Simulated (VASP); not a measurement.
Here is a VASP 6.6.1 calculation.

INCAR

```
PREC     = Accurate       # precision mode
ENCUT    = 600            # plane-wave cutoff, eV
EDIFF    = 1E-7           # SCF threshold, eV
ISMEAR   = 1              # smearing method
SIGMA    = 0.1            # smearing width, eV
LREAL    = False          # projectors in reciprocal space
LASPH    = True           # aspherical terms in the spheres
NELM     = 80             # most SCF steps
ALGO     = Normal         # electronic algorithm
ISIF     = 3              # what is computed and relaxed
LWAVE    = False          # write WAVECAR
LCHARG   = False          # write CHGCAR
GGA      = PE             # functional
IBRION   = 2              # ionic algorithm
NSW      = 90             # ionic steps
EDIFFG   = -0.005         # ionic threshold
```

File KPOINTS:

```
regular mesh
0
Gamma
  12 12 12
```

File POSCAR:

```
LaS                                     
1.0
   -0.0000000000      2.9389271738      2.9389271738
    2.9389271738      0.0000000000      2.9389271738
    2.9389271738      2.9389271738      0.0000000000
  La              S             
     1     1
Direct
     0.0000000000000000    0.0000000000000000    0.0000000000000000
     0.5000000000000000    0.5000000000000000    0.5000000000000000
```

Potentials or basis: VASP PAW PBE potentials, release 64 (La, S).

Launch:

```bash
$ cat potpaw_PBE.64/La/POTCAR potpaw_PBE.64/S/POTCAR > POTCAR
$ mpirun -np 1 vasp_std > vasp.out
```

Q: Estimate the band gap on the k mesh.

A: None (metal or under the smearing width).

Final structure:
```xyz
2
Lattice="0.0000 2.9389 2.9389 2.9389 0.0000 2.9389 2.9389 2.9389 0.0000" Properties=species:S:1:pos:R:3 pbc="T T T"
La    0.0000    0.0000    0.0000
S     2.9389    2.9389    2.9389
```

Caveat: the relaxation stopped at its first step, so nothing moved. The run has no spin-orbit coupling, so splittings on La are missing.

Run time: the PBE cell relaxation behind this (2 atoms in its input) needed 45 s (wall time) on one MPI rank of Intel Xeon Platinum 8488C (Sapphire Rapids). The host was shared, so the time is rough.
